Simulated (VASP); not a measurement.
# A single sheet of MoS2: what the settings do to the work function, part 3 of 4

Wanted: the error that each setting leaves in the work function or ionisation potential of a single sheet of MoS2.

VASP 6.6.1, plane waves and PAW; the level of theory is named at each step.

So far. Step 9 (Another vacuum, vacuum width 24): Against the base run its depth below the vacuum changes by +0.00 eV and the energy by +0.1 meV an atom.

## Step 11: A lower cutoff, ENCUT 210

Level of this step: PBE, no spin polarisation; plane waves and PAW (S, Mo) (VASP).

A lower cutoff is cheaper, and the test is whether a potential difference survives it better than the total energy.

File INCAR:

```
SYSTEM = MoS2
PREC = Normal
ENCUT = 210
EDIFF = 1E-06
NELM = 120
ISMEAR = 0
SIGMA = 0.05
LREAL = .FALSE.
ALGO = Normal
GGA = PE
NBANDS = 15
LASPH = .TRUE.
LORBIT = 11
LWAVE = .FALSE.
LCHARG = .FALSE.
KPAR = 4
IDIPOL = 3
LDIPOL = .TRUE.
DIPOL = 0.5 0.5 0.5
LVHAR = .TRUE.
LVACPOTAV = .TRUE.
```

File POSCAR:

```
MoS2
1.0
    3.1600000000      0.0000000000      0.0000000000
   -1.5800000000      2.7366402760      0.0000000000
    0.0000000000      0.0000000000     18.0811500000
S Mo
2 1
Direct
    0.0000000000      0.0000000000      0.5852033750
    0.0000000000      0.0000000000      0.4147966250
    0.6666666670      0.3333333330      0.4998299330
```

File KPOINTS:

```
Automatic mesh
0
Gamma
9 9 1
0 0 0
```

The projector-augmented-wave data sets are S and Mo (PBE family, release 64).

Started as:

```bash
> mpirun -np 4 vasp_std
```

Log:

```text
[... set-up lines as in an earlier step ...]
 entering main loop
       N       E                     dE             d eps       ncg     rms          rms(c)
DAV:   1     0.720201615830E+02    0.72020E+02   -0.43866E+03   399   0.446E+02
DAV:   2    -0.170387007260E+02   -0.89059E+02   -0.85528E+02   557   0.139E+02
DAV:   3    -0.230983601880E+02   -0.60597E+01   -0.59886E+01   473   0.433E+01
DAV:   4    -0.231987853792E+02   -0.10043E+00   -0.10030E+00   437   0.627E+00
[...]
DAV:  20    -0.216936063332E+02   -0.44497E-05   -0.16882E-07   369   0.259E-03    0.258E-03
DAV:  21    -0.216936083496E+02   -0.20164E-05   -0.12766E-07   334   0.195E-03    0.169E-03
DAV:  22    -0.216936088302E+02   -0.48053E-06   -0.24765E-08   355   0.917E-04
 [... a notice as in an earlier step ...]

   1 F= -.21693609E+02 E0= -.21693609E+02  d E =-.613705E-14
```

The job ended after 4.4 s (4 MPI ranks of AMD EPYC 7R43, shared host; peak memory 0.41 GiB).

From OUTCAR (step 11):

```text
  Total       -0.4770056     -0.4770056     -0.0163655     -0.0000000      0.0000000     -0.0000000
  in kB       -4.8876855     -4.8876855     -0.1676909     -0.0000000      0.0000000     -0.0000000
  external PRESSURE =      -3.3143540 kB  Pullay stress =       0.0000000 kB

 POSITION                                       TOTAL-FORCE (eV/Angst)
 -----------------------------------------------------------------------------------
      0.00000      0.00000     10.58115        -0.000000     -0.000000      0.555078
      0.00000      0.00000      7.50000         0.000000     -0.000000     -0.655458
      1.58000      0.91221      9.03750         0.000000      0.000000      0.100380
 -----------------------------------------------------------------------------------
    total drift:                               -0.000052      0.000029      0.000761

  FREE ENERGIE OF THE ION-ELECTRON SYSTEM (eV)
  ---------------------------------------------------
  free  energy   TOTEN  =       -21.6936088302 eV

  energy  without entropy=      -21.6936088302  energy(sigma->0) =      -21.69360883

[... 1 part as in an earlier step ...]

[... 2 further parts left out ...]
[key lines of the parts left out:]
E-fermi :  -1.8793
```

This step gave:

```yaml
electronic_cycles: 22
free_energy_toten: -21.69 eV
fermi_energy: -1.879 eV
dipole_moment: 0, 0, -2.42e-4 e·Å
vacuum_levels: 3.764, 3.769 eV
ionisation_potentials_of_the_upper_and_lower_face: 5.892, 5.897 eV
electron_affinities_of_the_upper_and_lower_face: 4.218, 4.223 eV
highest_filled_level_below_the_vacuum: 5.892 eV
gap_on_the_k_mesh: 1.674 eV
least_direct_gap_on_the_k_mesh: 1.712 eV
```

Against the base run its depth below the vacuum changes by -0.02 eV and the energy by +26.7 meV an atom.

## Step 12: A lower cutoff, ENCUT 280

INCAR, as its differences from that of step 11:

```diff
@@ -2,3 +2,3 @@
 PREC = Normal
-ENCUT = 210
+ENCUT = 280
 EDIFF = 1E-06
```

POSCAR is that of step 11.

KPOINTS is that of step 11.

Started as:

```bash
> mpirun -np 4 vasp_std
```

Log:

```text
[... set-up lines as in an earlier step ...]
 entering main loop
       N       E                     dE             d eps       ncg     rms          rms(c)
DAV:   1     0.899317592081E+02    0.89932E+02   -0.50107E+03   368   0.566E+02
DAV:   2    -0.142886975374E+02   -0.10422E+03   -0.98648E+02   539   0.156E+02
DAV:   3    -0.230927188895E+02   -0.88040E+01   -0.87193E+01   472   0.542E+01
DAV:   4    -0.232796697218E+02   -0.18695E+00   -0.18667E+00   467   0.867E+00
[...]
DAV:  21    -0.217527674739E+02   -0.61340E-05   -0.27417E-07   327   0.271E-03    0.854E-04
DAV:  22    -0.217527696350E+02   -0.21611E-05   -0.14707E-07   369   0.183E-03    0.976E-04
DAV:  23    -0.217527701447E+02   -0.50965E-06   -0.36464E-08   327   0.121E-03
 [... a notice as in an earlier step ...]

   1 F= -.21752770E+02 E0= -.21752770E+02  d E =-.343471E-11
```

It took 6 s on 4 MPI ranks; peak memory 0.43 GiB; 21 s of CPU time.

Parts of OUTCAR (step 12):

```text
  Total        1.1070762      1.1070762      1.6311140      0.0000000      0.0000000      0.0000000
  in kB       11.3437662     11.3437662     16.7133707      0.0000000      0.0000000      0.0000000
  external PRESSURE =      13.1336344 kB  Pullay stress =       0.0000000 kB

 POSITION                                       TOTAL-FORCE (eV/Angst)
 -----------------------------------------------------------------------------------
      0.00000      0.00000     10.58115        -0.000000     -0.000000      0.570694
      0.00000      0.00000      7.50000         0.000000     -0.000000     -0.671542
      1.58000      0.91221      9.03750        -0.000000      0.000000      0.100848
 -----------------------------------------------------------------------------------
    total drift:                                0.000002     -0.000001     -0.000085

  FREE ENERGIE OF THE ION-ELECTRON SYSTEM (eV)
  ---------------------------------------------------
  free  energy   TOTEN  =       -21.7527701447 eV

  energy  without entropy=      -21.7527701447  energy(sigma->0) =      -21.75277014

[... 1 part as in an earlier step ...]

[... 2 further parts left out ...]
[key lines of the parts left out:]
E-fermi :  -1.9159
```

This step gave:

```yaml
electronic_cycles: 23
free_energy_toten: -21.75 eV
fermi_energy: -1.916 eV
dipole_moment: 0, 0, -2.49e-4 e·Å
vacuum_levels: 3.785, 3.79 eV
ionisation_potentials_of_the_upper_and_lower_face: 5.915, 5.921 eV
electron_affinities_of_the_upper_and_lower_face: 4.244, 4.249 eV
highest_filled_level_below_the_vacuum: 5.915 eV
gap_on_the_k_mesh: 1.672 eV
least_direct_gap_on_the_k_mesh: 1.710 eV
```

Against the base run its depth below the vacuum changes by -0.00 eV and the energy by +7.0 meV an atom.

## Step 13: Another smearing width, SIGMA 0.02

The width trades sharpness at the Fermi level against the mesh needed.

INCAR, as its differences from that of step 12:

```diff
@@ -2,3 +2,3 @@
 PREC = Normal
-ENCUT = 280
+ENCUT = 350
 EDIFF = 1E-06
@@ -6,3 +6,3 @@
 ISMEAR = 0
-SIGMA = 0.05
+SIGMA = 0.02
 LREAL = .FALSE.
```

POSCAR is that of step 12.

KPOINTS is that of step 12.

Started as:

```bash
> mpirun -np 4 vasp_std
```

Log:

```text
[... set-up lines as in an earlier step ...]
 entering main loop
       N       E                     dE             d eps       ncg     rms          rms(c)
DAV:   1     0.112670312233E+03    0.11267E+03   -0.53995E+03   360   0.671E+02
DAV:   2    -0.122016768415E+02   -0.12487E+03   -0.11690E+03   587   0.168E+02
DAV:   3    -0.230894898891E+02   -0.10888E+02   -0.10760E+02   472   0.599E+01
DAV:   4    -0.232982121528E+02   -0.20872E+00   -0.20854E+00   473   0.974E+00
[... 2 cycles as in an earlier step ...]
DAV:   7    -0.219812906144E+02    0.16029E+00   -0.21520E+00   445   0.133E+01    0.748E+00
DAV:   8    -0.217768801257E+02    0.20441E+00   -0.31461E-01   444   0.508E+00    0.150E+00
[... 1 cycle as in an earlier step ...]
DAV:  10    -0.217737475217E+02    0.36084E-02   -0.10467E-02   486   0.841E-01    0.100E-01
DAV:  11    -0.217735402698E+02    0.20725E-03   -0.90280E-04   479   0.274E-01    0.668E-02
DAV:  12    -0.217734433080E+02    0.96962E-04   -0.12094E-04   486   0.730E-02    0.415E-02
DAV:  13    -0.217733472125E+02    0.96096E-04   -0.36478E-04   479   0.942E-02    0.606E-02
[...]
DAV:  17    -0.217735707939E+02   -0.19369E-04   -0.18400E-06   416   0.101E-02    0.770E-03
DAV:  18    -0.217736013318E+02   -0.30538E-04   -0.35745E-06   426   0.795E-03    0.291E-03
DAV:  19    -0.217736198412E+02   -0.18509E-04   -0.38689E-07   392   0.286E-03    0.177E-03
[... 1 cycle as in an earlier step ...]
DAV:  21    -0.217736491100E+02   -0.54027E-05   -0.25629E-07   355   0.266E-03    0.117E-03
DAV:  22    -0.217736500410E+02   -0.93099E-06   -0.57247E-08   348   0.117E-03
 [... a notice as in an earlier step ...]

   1 F= -.21773650E+02 E0= -.21773650E+02  d E =-.103502E-20
```

The job ended after 6 s (4 MPI ranks; peak memory 0.47 GiB; 21 s of CPU time).

OUTCAR, selected parts (step 13):

```text
  Total        1.3024420      1.3024420      1.8475759      0.0000000     -0.0000000      0.0000000
  in kB       13.3456004     13.3456004     18.9313694      0.0000000     -0.0000000      0.0000000
  external PRESSURE =      15.2075234 kB  Pullay stress =       0.0000000 kB

 POSITION                                       TOTAL-FORCE (eV/Angst)
 -----------------------------------------------------------------------------------
      0.00000      0.00000     10.58115        -0.000000     -0.000000      0.572212
      0.00000      0.00000      7.50000         0.000000     -0.000000     -0.673475
      1.58000      0.91221      9.03750        -0.000000      0.000000      0.101262
 -----------------------------------------------------------------------------------
    total drift:                                0.000007     -0.000004      0.000047

  FREE ENERGIE OF THE ION-ELECTRON SYSTEM (eV)
  ---------------------------------------------------
  free  energy   TOTEN  =       -21.7736500410 eV

  energy  without entropy=      -21.7736500410  energy(sigma->0) =      -21.77365004

[... 2 parts as in an earlier step ...]

[... 1 further part left out ...]
[key lines of the parts left out:]
E-fermi :  -2.0060
```

Numbers from this step:

| Item | Value |
| --- | --- |
| electronic cycles | 22 |
| free energy (TOTEN) | -21.77 eV |
| Fermi energy | -2.006 eV |
| dipole moment | 0, 0, -2.51e-4 e·Å |
| vacuum levels | 3.784, 3.789 eV |
| ionisation potentials of the upper and lower face | 5.916, 5.921 eV |
| electron affinities of the upper and lower face | 4.242, 4.247 eV |
| highest filled level below the vacuum | 5.916 eV |
| gap on the k-mesh | 1.674 eV |
| least direct gap on the k-mesh | 1.711 eV |

Against the base run its depth below the vacuum changes by +0.00 eV and the energy by +0.0 meV an atom.

## Step 14: Another smearing width, SIGMA 0.4

INCAR, as its differences from that of step 13:

```diff
@@ -6,3 +6,3 @@
 ISMEAR = 0
-SIGMA = 0.02
+SIGMA = 0.4
 LREAL = .FALSE.
```

POSCAR is that of step 13.

KPOINTS is that of step 13.

Started as:

```bash
> mpirun -np 4 vasp_std
```

Log:

```text
[... set-up lines as in an earlier step ...]
 entering main loop
       N       E                     dE             d eps       ncg     rms          rms(c)
DAV:   1     0.112579391665E+03    0.11258E+03   -0.53995E+03   360   0.671E+02
DAV:   2    -0.122017104314E+02   -0.12478E+03   -0.11690E+03   587   0.168E+02
DAV:   3    -0.230894976453E+02   -0.10888E+02   -0.10760E+02   472   0.599E+01
DAV:   4    -0.232982200430E+02   -0.20872E+00   -0.20854E+00   473   0.974E+00
[...]
DAV:  20    -0.217736611955E+02   -0.23836E-04   -0.16717E-06   396   0.486E-03    0.239E-03
DAV:  21    -0.217736666044E+02   -0.54089E-05   -0.25549E-07   348   0.267E-03    0.117E-03
DAV:  22    -0.217736675253E+02   -0.92090E-06   -0.57201E-08   355   0.117E-03
 [... a notice as in an earlier step ...]

   1 F= -.21773668E+02 E0= -.21773560E+02  d E =-.215556E-03
```

Run time: 6 s. Hardware: 4 MPI ranks; peak memory 0.47 GiB.

From OUTCAR (step 14):

```text
  Total        1.3032439      1.3032439      1.8468289      0.0000000      0.0000000      0.0000000
  in kB       13.3538176     13.3538176     18.9237153      0.0000000      0.0000000      0.0000000
  external PRESSURE =      15.2104502 kB  Pullay stress =       0.0000000 kB

 POSITION                                       TOTAL-FORCE (eV/Angst)
 -----------------------------------------------------------------------------------
      0.00000      0.00000     10.58115        -0.000000      0.000000      0.571974
      0.00000      0.00000      7.50000        -0.000000     -0.000000     -0.673225
      1.58000      0.91221      9.03750         0.000000      0.000000      0.101250
 -----------------------------------------------------------------------------------
    total drift:                                0.000007     -0.000004      0.000047

  FREE ENERGIE OF THE ION-ELECTRON SYSTEM (eV)
  ---------------------------------------------------
  free  energy   TOTEN  =       -21.7736675253 eV

  energy  without entropy=      -21.7734519691  energy(sigma->0) =      -21.77355975

[... 2 parts as in an earlier step ...]

[... 1 further part left out ...]
[key lines of the parts left out:]
E-fermi :  -1.2675
```

Numbers from this step:

| Property | Result |
| --- | --- |
| energy at zero smearing | -21.77 eV |
| Fermi energy | -1.268 eV |

Against the base run its depth below the vacuum changes by +0.00 eV and the energy by +0.0 meV an atom.

## Step 15: Another level, functional LDA, disp none

This step: LDA, no spin polarisation; plane waves and PAW (S, Mo) (VASP 6.6.1).

Beside the numerical settings stands the choice of exchange and correlation.

INCAR, as its differences from that of step 14:

```diff
@@ -6,6 +6,6 @@
 ISMEAR = 0
-SIGMA = 0.4
+SIGMA = 0.05
 LREAL = .FALSE.
 ALGO = Normal
-GGA = PE
+GGA = CA
 NBANDS = 15
```

POSCAR is that of step 14.

KPOINTS is that of step 14.

Started as:

```bash
> mpirun -np 4 vasp_std
```

Log:

```text
[banner, memory and clock lines left out]
running    4 mpi-ranks, on    1 nodes
 distrk:  each k-point on    1 cores,    4 groups
 distr:  one band on    1 cores,    1 groups

 POSCAR found type information on POSCAR S Mo
 POSCAR found :  2 types and       3 ions
|                                                                             |
|               ----> ADVICE to this user running VASP <----                  |
|                                                                             |
|     You enforced a specific xc type in the INCAR file but a different       |
|     [... a line on the potential file left out ...]
|     I HOPE YOU KNOW WHAT YOU ARE DOING!                                     |
|                                                                             |

 LDA part: xc-table for (Slater(with rela. corr.)+CA(PZ))
 , standard interpolation
 POSCAR, INCAR and KPOINTS ok, starting setup
 FFT: planning ... GRIDC
 FFT: planning ... GRID_SOFT
 FFT: planning ... GRID
 WAVECAR not read
 entering main loop
       N       E                     dE             d eps       ncg     rms          rms(c)
DAV:   1     0.110366011997E+03    0.11037E+03   -0.54038E+03   360   0.671E+02
DAV:   2    -0.147782359442E+02   -0.12514E+03   -0.11716E+03   579   0.169E+02
DAV:   3    -0.257522097049E+02   -0.10974E+02   -0.10842E+02   472   0.604E+01
DAV:   4    -0.259745496743E+02   -0.22234E+00   -0.22213E+00   480   0.100E+01
DAV:   5    -0.259804828983E+02   -0.59332E-02   -0.59325E-02   500   0.156E+00    0.271E+01
DAV:   6    -0.247753160614E+02    0.12052E+01   -0.45634E+00   423   0.161E+01    0.871E+00
DAV:   7    -0.246053762809E+02    0.16994E+00   -0.21466E+00   445   0.132E+01    0.750E+00
DAV:   8    -0.243944278018E+02    0.21095E+00   -0.30452E-01   444   0.505E+00    0.161E+00
DAV:   9    -0.243926879055E+02    0.17399E-02   -0.61701E-02   500   0.171E+00    0.576E-01
DAV:  10    -0.243899749792E+02    0.27129E-02   -0.95633E-03   486   0.822E-01    0.110E-01
DAV:  11    -0.243900860727E+02   -0.11109E-03   -0.81896E-04   458   0.265E-01    0.804E-02
DAV:  12    -0.243901995604E+02   -0.11349E-03   -0.15186E-04   472   0.960E-02    0.461E-02
DAV:  13    -0.243905081538E+02   -0.30859E-03   -0.31015E-04   430   0.847E-02    0.481E-02
DAV:  14    -0.243906125201E+02   -0.10437E-03   -0.23466E-05   430   0.393E-02    0.145E-02
DAV:  15    -0.243907561014E+02   -0.14358E-03   -0.23253E-05   430   0.223E-02    0.144E-02
DAV:  16    -0.243907924251E+02   -0.36324E-04   -0.13463E-05   458   0.210E-02    0.557E-03
DAV:  17    -0.243908154413E+02   -0.23016E-04   -0.16568E-06   424   0.785E-03    0.521E-03
DAV:  18    -0.243908461974E+02   -0.30756E-04   -0.47004E-06   449   0.726E-03    0.189E-03
DAV:  19    -0.243908651088E+02   -0.18911E-04   -0.46561E-07   378   0.270E-03    0.117E-03
DAV:  20    -0.243908852530E+02   -0.20144E-04   -0.12054E-06   389   0.356E-03    0.124E-03
DAV:  21    -0.243908888861E+02   -0.36331E-05   -0.10539E-07   348   0.140E-03    0.113E-03
DAV:  22    -0.243908906208E+02   -0.17346E-05   -0.75918E-08   362   0.118E-03    0.484E-04
DAV:  23    -0.243908910453E+02   -0.42451E-06   -0.17689E-08   334   0.627E-04
 [... a notice as in an earlier step ...]

   1 F= -.24390891E+02 E0= -.24390891E+02  d E =-.126507E-10
```

Elapsed: 4.6 s, on 4 MPI ranks; peak memory 0.43 GiB; 15 s of CPU time.

From OUTCAR (step 15):

```text
   NELECT =      18.0000    total number of electrons

 dipolmoment           0.000000      0.000000     -0.000269 electrons x Angstroem

 E-fermi :  -2.1575

 k-point     1 :       0.0000    0.0000    0.0000
  band No.  band energies     occupation
    ...
      5      -5.1101      2.00000
      6      -4.1183      2.00000
      7      -3.9263      2.00000
      8      -3.9263      2.00000
      9      -2.3645      2.00000
     10       0.5065      0.00000
     11       0.5065      0.00000
     12       0.8025      0.00000
     13       0.8025      0.00000
     14       3.2051      0.00000
    ...

  Total       -0.9598406     -0.9598406      0.2897806      0.0000000      0.0000000     -0.0000000
  in kB       -9.8351015     -9.8351015      2.9692657      0.0000000      0.0000000     -0.0000000
  external PRESSURE =      -5.5669791 kB  Pullay stress =       0.0000000 kB

 POSITION                                       TOTAL-FORCE (eV/Angst)
 -----------------------------------------------------------------------------------
      0.00000      0.00000     10.58115        -0.000000      0.000000      0.063704
      0.00000      0.00000      7.50000        -0.000000     -0.000000     -0.163455
      1.58000      0.91221      9.03750         0.000000     -0.000000      0.099750
 -----------------------------------------------------------------------------------
    total drift:                                0.000007     -0.000004      0.000063

  FREE ENERGIE OF THE ION-ELECTRON SYSTEM (eV)
  ---------------------------------------------------
  free  energy   TOTEN  =       -24.3908910453 eV

  energy  without entropy=      -24.3908910453  energy(sigma->0) =      -24.39089105

 vacuum level on the upper side and lower side of the slab         3.801         3.807

[... 8 parts as in an earlier step ...]

[... 9 further parts left out ...]
```

The PAW data sets were made with PBE, though LDA sets exist; this is a small mismatch.

Numbers from this step:

* electronic cycles: 23
* free energy (TOTEN): -24.39 eV
* Fermi energy: -2.158 eV
* dipole moment: 0, 0, -2.69e-4 e·Å
* vacuum levels: 3.801, 3.807 eV
* ionisation potentials of the upper and lower face: 6.166, 6.171 eV
* electron affinities of the upper and lower face: 4.493, 4.499 eV
* highest filled level below the vacuum: 6.166 eV
* gap on the k-mesh: 1.672 eV
* least direct gap on the k-mesh: 1.720 eV

Force by atom:

```csv
atom,x (eV/Å),y (eV/Å),z (eV/Å),size
S1,0.000,0.000,0.064,0.064
S2,0.000,0.000,-0.163,0.163
Mo3,0.000,0.000,0.100,0.100
```

Against the base run its depth below the vacuum changes by +0.25 eV.

(Part 3 of 4 ends here.)

[Lines on the potential files, build, host, timing and source positions are cut from VASP's logs without a mark.]

[Logs are printed without paths, hosts, clocks, repeated set-up lines and the standing remarks that a program may print on its own settings, such as how far it seeks lower states.]

[Hosts, paths, dates, database ids (printed as entryN), source tags and the programs' standing remarks are cut or masked in the printed files.]

[Runs that stopped without an error message from VASP are left out.]

[In band tables of VASP the shares of atoms and orbitals are scaled to a sum of 1 inside the atoms' spheres.]
